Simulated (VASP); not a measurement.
**CaO: formation energy of interstitial H**

Aim: the formation energy and local structure of interstitial H in CaO. The start is a computed cell from the Materials Project.

Calculated with VASP 6.6.1; PBEsol; plane waves and PAW (Ca_pv, O), in the first sound run; inputs show where later runs differ.

## (1) The host crystal

The structure is cubic, space group Fm-3m (No. 225). The conventional cell has a = 4.807 Å, b = 4.807 Å, c = 4.807 Å, α = 90.00°, β = 90.00°, γ = 90.00°. Nearest to Ca lie 6 O at 2.40 Å. Nearest to O lie 6 Ca at 2.40 Å. Farther neighbours and most contacts between anions are not listed.

Structure file:

```xyz
2
Lattice="0.0000 2.4036 2.4036 2.4036 0.0000 2.4036 2.4036 2.4036 0.0000" Properties=species:S:1:pos:R:3 pbc="T T T"
Ca    0.0000    0.0000    0.0000
O     2.4036    2.4036    2.4036
```

## (2) The host at zero pressure

First cell and atoms are relaxed at a raised cutoff, so that later runs start from this functional's own cell.

INCAR reads:

```
SYSTEM = CaO
PREC = Accurate
ENCUT = 520
EDIFF = 1E-06
NELM = 120
ISMEAR = 0
SIGMA = 0.05
LREAL = .FALSE.
ALGO = Normal
GGA = PS
NBANDS = 13
LORBIT = 11
LWAVE = .FALSE.
LCHARG = .FALSE.
KPAR = 8
IBRION = 2
NSW = 40
ISIF = 3
EDIFFG = -0.02
POTIM = 0.4
```

POSCAR reads:

```
CaO
1.0
    0.0000000000      2.4035556960      2.4035556960
    2.4035556960      0.0000000000      2.4035556960
    2.4035556960      2.4035556960      0.0000000000
Ca O
1 1
Direct
    0.0000000000      0.0000000000      0.0000000000
    0.5000000000      0.5000000000      0.5000000000
```

KPOINTS reads:

```
Automatic mesh
0
Gamma
7 7 7
0 0 0
```

PAW data sets: Ca_pv and O (PBE family, release 64).

The run is started by

```sh
$ mpirun -np 8 vasp_std
```

The log of the run:

```text
[banner, memory and clock lines left out]
running    8 mpi-ranks, on    1 nodes
 distrk:  each k-point on    1 cores,    8 groups
 distr:  one band on    1 cores,    1 groups

 POSCAR found type information on POSCAR CaO
 POSCAR found :  2 types and       2 ions
|                                                                             |
|           W    W    AA    RRRRR   N    N  II  N    N   GGGG   !!!           |
|           W    W   A  A   R    R  NN   N  II  NN   N  G    G  !!!           |
|           W    W  A    A  R    R  N N  N  II  N N  N  G       !!!           |
|           W WW W  AAAAAA  RRRRR   N  N N  II  N  N N  G  GGG   !            |
|           WW  WW  A    A  R   R   N   NN  II  N   NN  G    G                |
|           W    W  A    A  R    R  N    N  II  N    N   GGGG   !!!           |
|                                                                             |
|     For optimal performance we recommend to set                             |
|       NCORE = 2 up to number-of-cores-per-socket                            |
|     NCORE specifies how many cores store one orbital (NPAR=cpu/NCORE).      |
|     This setting can greatly improve the performance of VASP for DFT.       |
|     The default, NCORE=1 might be grossly inefficient on modern             |
|     multi-core architectures or massively parallel machines. Do your        |
|     Unfortunately you need to use the default for GW and RPA                |
|     calculations (for HF NCORE is supported but not extensively tested      |
|     yet).                                                                   |
|                                                                             |

|                                                                             |
|               ----> ADVICE to this user running VASP <----                  |
|                                                                             |
|     You enforced a specific xc type in the INCAR file but a different       |
|     [... a line on the potential file left out ...]
|     I HOPE YOU KNOW WHAT YOU ARE DOING!                                     |
|                                                                             |

 LDA part: xc-table for (Slater+PW92), standard interpolation
 POSCAR, INCAR and KPOINTS ok, starting setup
 FFT: planning ... GRIDC
 FFT: planning ... GRID_SOFT
 FFT: planning ... GRID
 WAVECAR not read
 entering main loop
       N       E                     dE             d eps       ncg     rms          rms(c)
DAV:   1     0.109519085386E+03    0.10952E+03   -0.54725E+03   536   0.167E+03
DAV:   2     0.344847339263E+00   -0.10917E+03   -0.10184E+03   553   0.303E+02
DAV:   3    -0.142074964383E+02   -0.14552E+02   -0.14165E+02   626   0.104E+02
DAV:   4    -0.148215187547E+02   -0.61402E+00   -0.61242E+00   662   0.224E+01
DAV:   5    -0.148390246533E+02   -0.17506E-01   -0.17505E-01   796   0.366E+00    0.707E+00
DAV:   6    -0.135033308635E+02    0.13357E+01   -0.74212E+00   803   0.469E+01    0.353E+00
DAV:   7    -0.134320355918E+02    0.71295E-01   -0.45111E-01   749   0.896E+00    0.160E+00
DAV:   8    -0.134343573545E+02   -0.23218E-02   -0.67986E-02   689   0.320E+00    0.363E-01
DAV:   9    -0.134333161540E+02    0.10412E-02   -0.27864E-03   698   0.456E-01    0.131E-01
DAV:  10    -0.134333728014E+02   -0.56647E-04   -0.55136E-04   604   0.427E-01    0.276E-02
DAV:  11    -0.134333609701E+02    0.11831E-04   -0.44183E-05   807   0.134E-01    0.119E-02
DAV:  12    -0.134333603633E+02    0.60676E-06   -0.95255E-06   648   0.339E-02
   1 F= -.13433360E+02 E0= -.13433360E+02  d E =-.134334E+02
 curvature:   0.00 expect dE= 0.000E+00 dE for cont linesearch  0.000E+00
 trial: gam= 0.00000 g(F)=  0.113E-61 g(S)=  0.130E-01 ort = 0.000E+00 (trialstep = 0.100E+01)
 search vector abs. value=  0.130E-01
 bond charge predicted
       N       E                     dE             d eps       ncg     rms          rms(c)
DAV:   1    -0.135022356516E+02   -0.68875E-01   -0.14355E+00   530   0.203E+01    0.181E+00
DAV:   2    -0.134509467720E+02    0.51289E-01   -0.27745E-01   737   0.484E+00    0.571E-01
DAV:   3    -0.134422522559E+02    0.86945E-02   -0.21206E-02   690   0.356E+00    0.291E-01
DAV:   4    -0.134395971959E+02    0.26551E-02   -0.45143E-03   573   0.192E+00    0.479E-02
DAV:   5    -0.134395768926E+02    0.20303E-04   -0.59403E-04   712   0.266E-01    0.171E-02
DAV:   6    -0.134395767645E+02    0.12818E-06   -0.39463E-05   825   0.840E-02    0.852E-03
DAV:   7    -0.134395772689E+02   -0.50448E-06   -0.18596E-06   535   0.132E-02
   2 F= -.13439577E+02 E0= -.13439577E+02  d E =-.621691E-02
 trial-energy change:   -0.006217  1 .order   -0.006068   -0.013001    0.000865
 step:   0.9412(harm=  0.9376)  dis= 0.00000  next Energy=   -13.439603 (dE=-0.624E-02)
 reached required accuracy - stopping structural energy minimisation
```

Run time: 6 s. Hardware: 8 MPI ranks of AMD EPYC 7R43, shared host; peak memory 1.2 GiB; 42 s of CPU time.

The logs omit lines about the potential files and the build; timing stands in the text.

OUTCAR, selected parts (step 2):

```text
ion  position               nearest neighbor table
   1  0.000  0.000  0.000-   2 2.40   2 2.40   2 2.40   2 2.40   2 2.40   2 2.40
   2  0.500  0.500  0.500-   1 2.40   1 2.40   1 2.40   1 2.40   1 2.40   1 2.40

  LATTYP: Found a face centered cubic cell.
 ALAT       =     4.8071113920

 Subroutine GETGRP returns: Found 48 space group operations
 (whereof 48 operations were pure point group operations)

The static configuration has the point symmetry O_h .

 Found     20 irreducible k-points:

   k-points           NKPTS =     20   k-points in BZ     NKDIM =     20   number of bands    NBANDS=     13

   dimension x,y,z NGX =    28 NGY =   28 NGZ =   28
   dimension x,y,z NGXF=    56 NGYF=   56 NGZF=   56

   ENCUT  =  520.0 eV  38.22 Ry    6.18 a.u.   6.32  6.32  6.32*2*pi/ulx,y,z

   NELECT =      14.0000    total number of electrons

 k-points in reciprocal lattice and weights: Automatic mesh
   0.00000000  0.00000000  0.00000000       0.003
   0.14285714  0.00000000  0.00000000       0.023
   0.28571429  0.00000000  0.00000000       0.023
   0.42857143  0.00000000  0.00000000       0.023
   0.14285714  0.14285714  0.00000000       0.017
   0.28571429  0.14285714  0.00000000       0.070
   0.42857143  0.14285714  0.00000000       0.070
  -0.42857143  0.14285714  0.00000000       0.070
  -0.28571429  0.14285714  0.00000000       0.070
[...]
-0.42857143  0.42857143  0.14285714       0.070
  -0.28571429  0.42857143  0.14285714       0.070

 average (electrostatic) potential at core
       1 -44.2590       2 -69.7234

 E-fermi :   3.0250

 k-point     1 :       0.0000    0.0000    0.0000
  band No.  band energies     occupation
    ...
      3     -15.3329      2.00000
      4     -12.8305      2.00000
      5       2.7125      2.00000
      6       2.7125      2.00000
      7       2.7125      2.00000
      8       7.4826      0.00000
      9       8.9873      0.00000
     10       8.9873      0.00000
     11       8.9873      0.00000
     12      10.5856      0.00000
    ...

 k-point     2 :       0.1429    0.0000    0.0000
  band No.  band energies     occupation
    ...
      3     -15.3442      2.00000
      4     -12.4827      2.00000
      5       2.0093      2.00000
      6       2.4276      2.00000
      7       2.4276      2.00000
      8       8.3603      0.00000
      9       8.9408      0.00000
     10       9.3492      0.00000
     11       9.3492      0.00000
     12      11.0868      0.00000
    ...

 k-point     3 :       0.2857    0.0000    0.0000
  band No.  band energies     occupation
    ...
      3     -15.3695      2.00000
      4     -11.8790      2.00000
      5       0.8206      2.00000
      6       1.8750      2.00000
      7       1.8750      2.00000
      8       9.1079      0.00000
      9      10.0701      0.00000
     10      10.2581      0.00000
     11      10.2581      0.00000
     12      12.2198      0.00000
    ...

  Total        0.0315367      0.0315367      0.0315367      0.0000000      0.0000000     -0.0000000
  in kB        1.8702659      1.8702659      1.8702659      0.0000000      0.0000000     -0.0000000
  external PRESSURE =       1.8702659 kB  Pullay stress =       0.0000000 kB

  energy-cutoff  :      520.00
  volume of cell :       27.02
      direct lattice vectors                 reciprocal lattice vectors
     0.000000000  2.381575512  2.381575512    -0.209945054  0.209945054  0.209945054
     2.381575512  0.000000000  2.381575512     0.209945054 -0.209945054  0.209945054
     2.381575512  2.381575512 -0.000000000     0.209945054  0.209945054 -0.209945054

 POSITION                                       TOTAL-FORCE (eV/Angst)
 -----------------------------------------------------------------------------------
      2.38158      2.38158      4.76315         0.000000     -0.000000     -0.000000
      2.38158      2.38158      2.38158        -0.000000      0.000000      0.000000
 -----------------------------------------------------------------------------------
    total drift:                                0.000000      0.000000      0.000000

  FREE ENERGIE OF THE ION-ELECTRON SYSTEM (eV)
  ---------------------------------------------------
  free  energy   TOTEN  =       -13.4395772689 eV

  energy  without entropy=      -13.4395772689  energy(sigma->0) =      -13.43957727

 reached required accuracy - stopping structural energy minimisation

 total charge
# of ion       s       p       d       tot
------------------------------------------
    1        0.249   6.276   0.730   7.255
    2        1.545   3.442   0.000   4.987
--------------------------------------------------
tot          1.794   9.718   0.730  12.242

[... 3 further parts left out ...]
```

CONTCAR:

```
CaO
   1.00000000000000
     0.0000000000000000    2.3815755121859170    2.3815755121859170
     2.3815755121859170    0.0000000000000000    2.3815755121859170
     2.3815755121859170    2.3815755121859170   -0.0000000000000000
  Ca              O
     1     1
Direct
     1.0000000000000000    1.0000000000000000    0.0000000000000000
     0.5000000000000000    0.5000000000000000    0.5000000000000000
```

The gap is read on the k-mesh alone, so it is an upper bound where the band edges lie off the mesh. The PAW data sets were made with PBE, which is usual practice but a small mismatch for other functionals. The run keeps the 48 symmetry operations of its start, so it cannot find a distortion of lower symmetry.

Relaxation path:

```csv
step,energy less that of the first step (eV),largest force (eV/Å),pressure (GPa),volume (Å³)
1,0.0000,0.0000,-2.73,27.77
2,-0.0062,0.0000,0.19,27.02
```

```csv
"conventional cell, symmetrised",before,after,change
a (Å),4.807,4.763,-0.9 %
b (Å),4.807,4.763,-0.9 %
c (Å),4.807,4.763,-0.9 %
volume (Å³/atom),13.89,13.51,-2.7 %
```

The relaxed structure:

```
Ca O
1.0
     0.00000    2.38158    2.38158
     2.38158    0.00000    2.38158
     2.38158    2.38158    0.00000
Ca O
1 1
Direct
  0.00000 0.00000 0.00000
  0.50000 0.50000 0.50000
```

This step gave:

```yaml
electronic_cycles: 19
electrons: 14
free_energy_toten: -13.44 eV
fermi_energy: 3.025 eV
labelled_metallic_from_the_levels_on_this_mesh: no
gap_on_the_k_mesh: 3.624 eV
least_direct_gap_on_the_k_mesh: 4.004 eV
```

The run ended after 2 ionic steps, 0.006 eV below its first step, once forces and stress met EDIFFG = -0.02.

[end of part 1 of 11]

[Lines on the potential files, build, host, timing and source positions are cut from VASP's logs without a mark.]

[Logs are printed without paths, hosts, clocks, repeated set-up lines and the standing remarks that a program may print on its own settings, such as how far it seeks lower states.]

[Hosts, paths, dates, database ids (printed as entryN), source tags and the programs' standing remarks are cut or masked in the printed files.]

[In band tables of VASP the shares of atoms and orbitals are scaled to a sum of 1 inside the atoms' spheres.]

[Runs that stopped without an error message from VASP are left out.]
